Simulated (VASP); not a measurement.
# Ta3Ru (I4/mmm) in VASP: further runs

Ta3Ru is run at these levels: PBEsol; tasks: single point.

All numbers are computed with VASP 6.6.1; they aren't measurements. Logs are shortened: lines on timing, memory, paths and dates and some standing lists are left out, and cuts for length are marked.

## (1) The cell of the first run

The structure is tetragonal, space group I4/mmm (No. 139). The conventional cell has a = 4.647 Å, b = 4.647 Å, c = 6.047 Å, α = 90.00°, β = 90.00°, γ = 90.00°. Ta (site symmetry -4m2) has 10 Ta at 2.77 to 3.29 Å and 4 Ru at 2.77 Å within 3.7 Å. Within 3.7 Å of Ta (site symmetry 4/mmm) lie 8 Ta at 2.77 Å and 6 Ru at 3.02 to 3.29 Å. Ru (site symmetry 4/mmm) has 14 Ta at 2.77 to 3.29 Å within 3.7 Å.

## (2) Single point, PBEsol

The input, INCAR:

```
ALGO = Normal
EDIFF = 1E-6
ENCUT = 500
GGA = PS
GGA_COMPAT = F
ISIF = 2
ISMEAR = 0
LASPH = T
LCHARG = F
LREAL = F
LWAVE = F
NBANDS = 32
NELM = 120
PREC = Accurate
SIGMA = 0.15
```

The input, KPOINTS:

```
k-points
0
Gamma
  14 14 14
```

The input, POSCAR:

```
Ta3Ru
1.0
    0.0000000000      3.2862191542      3.0233216219
    3.2862191542      0.0000000000      3.0233216219
    3.2862191542      3.2862191542      0.0000000000
Ta Ru
3 1
Direct
    0.2500000000      0.2500000000      0.2500000000
    0.7500000000      0.7500000000      0.7500000000
    0.5000000000      0.5000000000      0.5000000000
    0.0000000000      0.0000000000      0.0000000000
```

Potentials or basis: VASP PAW PBE potentials, release 64 (Ta_pv, Ru_pv).

The run is started by

```console
cat potpaw_PBE.64/Ta_pv/POTCAR potpaw_PBE.64/Ru_pv/POTCAR > POTCAR
mpirun -np 1 vasp_std > vasp.out
```

OUTCAR:

```text
EDIFF = 1E-6
   ENCUT = 500
   GGA = PS
   ISIF = 2
   ISMEAR = 0
   LASPH = T
   LREAL = F
   NELM = 120
   PREC = Accurate

 ion  position               nearest neighbor table
   1  0.250  0.250  0.250-   4 2.77   3 2.77   4 2.77   3 2.77   4 2.77   4 2.77   3 2.77   3 2.77
                             2 3.02   2 3.02   2 3.29   2 3.29   2 3.29   2 3.29
   2  0.750  0.750  0.750-   3 2.77   3 2.77   4 2.77   4 2.77   3 2.77   3 2.77   4 2.77   4 2.77
                             1 3.02   1 3.02   1 3.29   1 3.29   1 3.29   1 3.29
   3  0.500  0.500  0.500-   1 2.77   1 2.77   2 2.77   2 2.77   1 2.77   1 2.77   2 2.77   2 2.77
                             4 3.02   4 3.02   4 3.29   4 3.29   4 3.29   4 3.29
   4  0.000  0.000  0.000-   2 2.77   1 2.77   2 2.77   1 2.77   2 2.77   2 2.77   1 2.77   1 2.77
                             3 3.02   3 3.02   3 3.29   3 3.29   3 3.29   3 3.29

  LATTYP: Found a body centered tetragonal cell.
 ALAT       =     4.6474156968
 C/A-ratio  =     1.3010764774

  Lattice vectors:

 A1 = (   0.0000000000,  -3.2862191542,  -3.0233216219)
 A2 = (   0.0000000000,   3.2862191542,  -3.0233216219)
 A3 = (   3.2862191542,   0.0000000000,   3.0233216219)

Analysis of symmetry for initial positions (statically):
=====================================================================
 Subroutine PRICEL returns:
 Original cell was already a primitive cell.

 Routine SETGRP: Setting up the symmetry group for a
 body centered tetragonal supercell.

 Subroutine GETGRP returns: Found 16 space group operations
 (whereof 16 operations were pure point group operations)
 out of a pool of 16 trial point group operations.

The static configuration has the point symmetry D_4h.

Analysis of symmetry for dynamics (positions and initial velocities):
=====================================================================
 Subroutine PRICEL returns:
 Original cell was already a primitive cell.

 Routine SETGRP: Setting up the symmetry group for a
 body centered tetragonal supercell.

 Subroutine GETGRP returns: Found 16 space group operations
 (whereof 16 operations were pure point group operations)
 out of a pool of 16 trial point group operations.

The dynamic configuration has the point symmetry D_4h.

 Subroutine INISYM returns: Found 16 space group operations
 (whereof 16 operations are pure point group operations),
 and found     1 'primitive' translations

----------------------------------------------------------------------------------------

                                     Primitive cell

  volume of cell :      65.2991

  direct lattice vectors                    reciprocal lattice vectors
     0.000000000  3.286219154  3.023321622    -0.152150534  0.152150534  0.165381015
     3.286219154  0.000000000  3.023321622     0.152150534 -0.152150534  0.165381015
     3.286219154  3.286219154  0.000000000     0.152150534  0.152150534 -0.165381015

  length of vectors
     4.465390236  4.465390236  4.647415697     0.271386165  0.271386165  0.271386165

  position of ions in fractional coordinates (direct lattice)
     0.250000000  0.250000000  0.250000000
     0.750000000  0.750000000  0.750000000
     0.500000000  0.500000000  0.500000000
     0.000000000  0.000000000  0.000000000

  ion indices of the primitive-cell ions
   primitive index   ion index
                 1           1
                 2           2
                 3           3
                 4           4

----------------------------------------------------------------------------------------

 KPOINTS: k-points

Automatic generation of k-mesh.
 Grid dimensions read from file:
 generate k-points for:   14   14   14

 Generating k-lattice:

  Cartesian coordinates                     Fractional coordinates (reciprocal lattice)
    -0.010867895  0.010867895  0.011812930     0.071428571  0.000000000  0.000000000
     0.010867895 -0.010867895  0.011812930     0.000000000  0.071428571  0.000000000
     0.010867895  0.010867895 -0.011812930    -0.000000000 -0.000000000  0.071428571

  Length of vectors
     0.019384726  0.019384726  0.019384726

  Shift w.r.t. Gamma in fractional coordinates (k-lattice)
     0.000000000  0.000000000  0.000000000

 Subroutine IBZKPT returns following result:
 ===========================================

 Found    244 irreducible k-points:

 Following reciprocal coordinates:
            Coordinates               Weight
  0.000000  0.000000  0.000000      1.000000
  0.071429 -0.000000  0.000000      8.000000
  0.142857 -0.000000  0.000000      8.000000
  0.214286  0.000000  0.000000      8.000000
  0.285714  0.000000  0.000000      8.000000
  0.357143 -0.000000  0.000000      8.000000
[... 16 lines left out ...]
  0.214286  0.142857  0.000000      8.000000
  0.285714  0.142857  0.000000      8.000000
 [... further k-points ...]
   k-points           NKPTS =    244   k-points in BZ     NKDIM =    244   number of bands    NBANDS=     32
   number of dos      NEDOS =    301   number of ions     NIONS =      4
   total plane-waves  NPLWV =  46656
   dimension x,y,z NGX =    36 NGY =   36 NGZ =   36
   dimension x,y,z NGXF=    72 NGYF=   72 NGZF=   72
   ions per type =               3   1
   NGX,Y,Z   is equivalent  to a cutoff of  13.40, 13.40, 12.88 a.u.
   NGXF,Y,Z  is equivalent  to a cutoff of  26.81, 26.81, 25.76 a.u.
 SYSTEM =  unknown system
   PREC   = accura    normal or accurate (medium, high low for compatibility)
   ISTART =      0    job   : 0-new  1-cont  2-samecut
   ICHARG =      2    charge: 1-file 2-atom 10-const
   ISPIN  =      1    spin polarized calculation?
   LNONCOLLINEAR =      F non collinear calculations
   LSORBIT =      F    spin-orbit coupling
   LASPH  =      T    aspherical Exc in radial PAW
   ENCUT  =  500.0 eV  36.75 Ry    6.06 a.u.   8.14  8.14  8.47*2*pi/ulx,y,z
   NELM   =    120;   NELMIN=  2; NELMDL= -5     # of ELM steps
   EDIFF  = 0.1E-05   stopping-criterion for ELM
   LREAL  =      F    real-space projection
   EDIFFG = 0.1E-04   stopping-criterion for IOM
   NSW    =      0    number of steps for IOM
   IBRION =     -1    ionic relax: 0-MD 1-quasi-New 2-CG
   NFREE  =      0    steps in history (QN), initial steepest desc. (CG)
   ISIF   =      2    stress and relaxation
   ISYM   =      2    0-nonsym 1-usesym 2-fastsym
   POTIM  = 0.5000    time-step for ionic-motion
   TEBEG  =    0.0;   TEEND  =   0.0 temperature during run
   PSTRESS=    0.0 pullay stress
   NELECT =      47.0000    total number of electrons
   NUPDOWN=      -1.0000    fix difference up-down
   EMIN   =  10.00;   EMAX   =-10.00  energy-range for DOS
   EFERMI =   0.00;   METHOD = LEGACY
   ISMEAR =     0;   SIGMA  =   0.15  broadening in eV -4-tet -1-fermi 0-gaus
   EFERMI_NEDOS =   21; number of points for ismear=-14 and -15
   IALGO  =     38    algorithm
   IMIX   =      4    mixing-type and parameters
     AMIX     =   0.40;   BMIX     =  1.00
     AMIX_MAG =   1.60;   BMIX_MAG =  1.00
  volume/ion in A,a.u.               =      16.32       110.17
  Fermi-wavevector in a.u.,A,eV,Ry     =   1.467140  2.772493 29.286550  2.152501
  Thomas-Fermi vector in A             =   2.582794
   LORBIT       =      0    0 simple, 1 ext, 2 COOP (PROOUT), +10 PAW based schemes
   GGA     = PS    functional components
   LHFCALC =     F    Hartree Fock is set to
   AEXX    =    0.0000 exact exchange contribution
   IVDW    =     0    specifies the selected vdW correction
   LEPSILON=     F    determine dielectric tensor
   LRPA    =     F    only Hartree local field effects (RPA)
 non-spin polarized calculation
 Gauss-broadening in eV      SIGMA  =   0.15
  energy-cutoff  :      500.00
  volume of cell :       65.30
 maximum number of plane-waves:      1673
 NGX is ok and might be reduce to    36
   NGX = 17   NGY = 17   NGZ = 17

 number of electron      47.0000000 magnetization

 Free energy of the ion-electron system (eV)
  ---------------------------------------------------
  ext. energy  EPLUGINS =         0.00000000
  ---------------------------------------------------
  free energy    TOTEN  =       -48.46519492 eV

  energy without entropy =      -48.43828326  energy(sigma->0) =      -48.45173909

 E-fermi :   7.4167     XC(G=0): -13.2329

 val. band max:        7.4140129265   @ k =  -0.3571   0.5000   0.1429
 cond. band min:       7.4305304390   @ k =  -0.2143   0.2143   0.1429
 fundamental gap:      0.0165175125
 Fermi energy:         7.4166631557

 k-point     1 :       0.0000    0.0000    0.0000
  band No.  band energies     occupation
      1     -35.3956      2.00000
      2     -35.3956      2.00000
      3     -35.3414      2.00000
      4     -26.8760      2.00000
      5     -26.8024      2.00000
      6     -26.8024      2.00000
[... 24 lines left out ...]
     31      12.8829      0.00000
     32      12.8830      0.00000

 k-point     2 :       0.0714   -0.0000    0.0000
  band No.  band energies     occupation
      1     -35.3957      2.00000
      2     -35.3955      2.00000
      3     -35.3415      2.00000
      4     -26.8945      2.00000
      5     -26.8168      2.00000
      6     -26.7891      2.00000
[... 24 lines left out ...]
     31      12.4917      0.00000
     32      12.7664      0.00000

 k-point     3 :       0.1429   -0.0000    0.0000
  band No.  band energies     occupation
      1     -35.3960      2.00000
      2     -35.3955      2.00000
      3     -35.3416      2.00000
      4     -26.9195      2.00000
      5     -26.8454      2.00000
      6     -26.7903      2.00000
[... 24 lines left out ...]
     31      12.1272      0.00000
     32      12.5327      0.00000

 k-point     4 :       0.2143    0.0000    0.0000
  band No.  band energies     occupation
      1     -35.3965      2.00000
      2     -35.3954      2.00000
      3     -35.3419      2.00000
      4     -26.9297      2.00000
      5     -26.8758      2.00000
      6     -26.8103      2.00000
[... 654 lines left out ...]
     31      11.6917      0.00000
     32      12.0274      0.00000

 k-point    23 :       0.2143    0.1429    0.0000
  band No.  band energies     occupation
      1     -35.3971      2.00000
      2     -35.3970      2.00000
      3     -35.3401      2.00000
      4     -26.9278      2.00000
      5     -26.9258      2.00000
      6     -26.7410      2.00000
[... 24 lines left out ...]
     31      11.5369      0.00000
     32      11.9770      0.00000

 k-point    24 :       0.2857    0.1429    0.0000
  band No.  band energies     occupation
      1     -35.3977      2.00000
      2     -35.3971      2.00000
      3     -35.3401      2.00000
      4     -26.9524      2.00000
      5     -26.9383      2.00000
      6     -26.7520      2.00000
[... 24 lines left out ...]
     31      11.5476      0.00000
     32      11.8772      0.00000

 [... further k-points ...]
[... 5 lines left out ...]
  --------------------------------------------------------------------------------------
  -------------------------------------------------------------------------------------
  Total       -2.1278960     -2.1278960      6.1216787      0.0000000      0.0000000     -0.0000000
  in kB      -52.2099876    -52.2099876    150.2013103      0.0000000      0.0000000     -0.0000000
  external PRESSURE =      15.2604450 kB  Pullay stress =       0.0000000 kB

 VOLUME and BASIS-vectors are now :
 -----------------------------------------------------------------------------
  energy-cutoff  :      500.00
  volume of cell :       65.30
      direct lattice vectors                 reciprocal lattice vectors
     0.000000000  3.286219154  3.023321622    -0.152150534  0.152150534  0.165381015
     3.286219154  0.000000000  3.023321622     0.152150534 -0.152150534  0.165381015
     3.286219154  3.286219154  0.000000000     0.152150534  0.152150534 -0.165381015

 POSITION                                       TOTAL-FORCE (eV/Angst)
 -----------------------------------------------------------------------------------
      1.64311      1.64311      1.51166         0.000000      0.000000      0.000000
      4.92933      4.92933      4.53498        -0.000000     -0.000000     -0.000000
      3.28622      3.28622      3.02332        -0.000000      0.000000      0.000000
      0.00000      0.00000      0.00000        -0.000000      0.000000      0.000000
 -----------------------------------------------------------------------------------
    total drift:                                0.000000      0.000000      0.000000

  FREE ENERGIE OF THE ION-ELECTRON SYSTEM (eV)
  ---------------------------------------------------
  free  energy   TOTEN  =       -48.4651949150 eV

  energy  without entropy=      -48.4382832649  energy(sigma->0) =      -48.45173909
```

Run time: 19 min. Hardware: 1 thread of Oxide Virtual Turin-like, shared host; peak memory 0.49 GiB.

Results:

| Property | Result |
| --- | --- |
| Free energy | -48.4652 eV |
| Pressure | 1.5 GPa |
| Band gap on the k mesh | zero (an odd number of electrons rules out a gap without spin polarisation) |

Levels at points of the mesh, in eV from the Fermi level:
```
           k point  band 21  band 22  band 23  band 24  band 25  band 26  band 27  band 28
(0.00, 0.00, 0.00)    -1.54    -0.69     0.09     0.09     0.72     0.97     4.18     4.67
(0.50, 0.00, 0.00)    -2.21    -2.00    -1.79    -1.30     1.50     1.64     2.40     2.92
(0.50, 0.50, 0.00)    -0.36    -0.36    -0.01     0.24     0.24     0.55     1.10     1.10
(0.50, 0.00, 0.50)    -0.54     0.13     0.56     0.57     0.70     1.39     1.78     1.88
```

Caveat: the stress differs along the axes, from -5 to 15 GPa; the PAW data sets were made with another functional, which shifts forces and pressure a little; spin-orbit coupling is left out, which moves the levels of the heavy elements.

## (3) Single point, PBEsol

The input, INCAR:

```
PREC = Accurate
ENCUT = 500
EDIFF = 1E-6
ISMEAR = 0
SIGMA = 0.15
LREAL = False
LASPH = True
NELM = 120
ALGO = Normal
ISIF = 2
LWAVE = False
LCHARG = False
GGA = PS
NBANDS = 32
GGA_COMPAT = False
```

The input, KPOINTS:

```
Automatic mesh
0
Gamma
  14 14 14
```

The input, POSCAR:

```
Ta3Ru
1.0
    0.0000000000      3.0961945135      3.4058139649
    3.0961945135      0.0000000000      3.4058139649
    3.0961945135      3.0961945135      0.0000000000
Ta Ru
3 1
Direct
    0.2500000000      0.2500000000      0.2500000000
    0.7500000000      0.7500000000      0.7500000000
    0.5000000000      0.5000000000      0.5000000000
    0.0000000000      0.0000000000      0.0000000000
```

Potentials or basis: VASP PAW PBE potentials, release 64 (Ta_pv, Ru_pv).

The run is started by

```console
cat potpaw_PBE.64/Ta_pv/POTCAR potpaw_PBE.64/Ru_pv/POTCAR > POTCAR
mpirun -np 1 vasp_std > vasp.out
```

It took 14 min on 1 thread of Oxide Virtual Turin-like, shared host; peak memory 0.47 GiB.

The run converged. Its results:

- Free energy: -48.4447 eV
- Pressure: 1.6 GPa
- Band gap on the k mesh: zero (an odd number of electrons rules out a gap without spin polarisation)

Stress tensor (GPa, compression positive):
```
  7.65   0.00   0.00
  0.00   7.65   0.00
  0.00   0.00 -10.61
```

Levels at points of the mesh, in eV from the Fermi level:
```
           k point  band 22  band 23  band 24  band 25  band 26  band 27
(0.00, 0.00, 0.00)    -0.42    -0.42     0.40     0.76     0.90     4.31
(0.50, 0.00, 0.00)    -2.00    -1.80    -1.23     1.53     1.57     2.38
(0.50, 0.50, 0.00)    -0.09     0.66     0.78     1.29     1.29     2.08
(0.50, 0.00, 0.50)     0.01     0.04     0.21     0.52     0.92     1.32
```

Caveat: the stress differs along the axes, from -11 to 8 GPa; the PAW data sets were made with another functional, which shifts forces and pressure a little; spin-orbit coupling is left out, which moves the levels of the heavy elements.

## (4) Single point, PBEsol

The input, INCAR:

```
ALGO = Normal
EDIFF = 1E-6
ENCUT = 500
GGA = PS
GGA_COMPAT = F
ISIF = 2
ISMEAR = 0
LASPH = T
LCHARG = F
LREAL = F
LWAVE = F
NBANDS = 32
NELM = 120
PREC = Accurate
SIGMA = 0.15
```

The input, KPOINTS:

```
k-points
0
Gamma
  14 14 14
```

The input, POSCAR:

```
Ta3Ru
1.0
    0.0000000000      3.6896741445      2.3982881939
    3.6896741445      0.0000000000      2.3982881939
    3.6896741445      3.6896741445      0.0000000000
Ta Ru
3 1
Direct
    0.2500000000      0.2500000000      0.2500000000
    0.7500000000      0.7500000000      0.7500000000
    0.5000000000      0.5000000000      0.5000000000
    0.0000000000      0.0000000000      0.0000000000
```

The run is started by

```console
cat potpaw_PBE.64/Ta_pv/POTCAR potpaw_PBE.64/Ru_pv/POTCAR > POTCAR
mpirun -np 1 vasp_std > vasp.out
```

Run time: 15 min. Hardware: 1 thread of Oxide Virtual Turin-like, shared host; peak memory 0.47 GiB.

Results (log left out):

```yaml
Free_energy: -45.5032 eV
Pressure: 23.8 GPa
Band_gap_on_the_k_mesh: zero (an odd number of electrons rules out a gap without spin polarisation)
```

Stress tensor (GPa, compression positive):
```
 3.03  0.00  0.00
 0.00  3.03  0.00
 0.00  0.00 65.39
```

Levels at points of the mesh, in eV from the Fermi level:
```tsv
k point	band 20	band 21	band 22	band 23	band 24	band 25	band 26	band 27	band 28	band 29
(0.00, 0.00, 0.00)	-3.60	-2.62	-0.89	0.02	0.57	2.42	2.69	2.69	3.67	3.70
(0.50, 0.00, 0.00)	-2.38	-2.36	-1.90	-0.45	-0.38	0.27	1.13	1.16	1.81	2.02
(0.50, 0.50, 0.00)	-2.28	-2.01	-1.90	-1.79	-0.71	-0.71	0.03	0.13	0.94	1.98
(0.50, 0.00, 0.50)	-3.12	-1.84	-0.82	-0.77	1.46	1.84	1.88	2.32	3.13	3.37
```

Caveat: the stress differs along the axes, from 3 to 65 GPa; the PAW data sets were made with another functional, which shifts forces and pressure a little; spin-orbit coupling is left out, which moves the levels of the heavy elements.

## (5) The runs side by side

| cell | gap on the mesh (eV) | pressure (GPa) |
| --- | --- | --- |
| a = 4.465, b = 4.465, c = 4.647 Å, angles 58.6, 58.6, 62.7°, 4 atoms | none | 1.5 |
| a = 4.603, b = 4.603, c = 4.379 Å, angles 61.6, 61.6, 56.8°, 4 atoms | none | 1.6 |
| a = 4.401, b = 4.401, c = 5.218 Å, angles 53.6, 53.6, 72.7°, 4 atoms | none | 23.8 |

Alike in all rows: task single point; level PBEsol; potentials or basis VASP PAW PBE potentials, release 64 (Ta_pv, Ru_pv); no spin polarisation; k mesh 14 × 14 × 14; cutoff (eV) 500; smearing gaussian 0.15 eV.

Caveats: the PAW data sets were made with another functional, which shifts forces and pressure a little; spin-orbit coupling is left out, which moves the levels of the heavy elements; the stress differs along the axes, from -5 to 15 GPa (at least some runs); the stress differs along the axes, from -11 to 8 GPa (at least some runs); the stress differs along the axes, from 3 to 65 GPa (at least some runs).

Total energies depend on the potentials used, so only differences within one code and one set of settings carry meaning.

The gap in the log of VASP goes by the Fermi energy; the results here count the filled bands.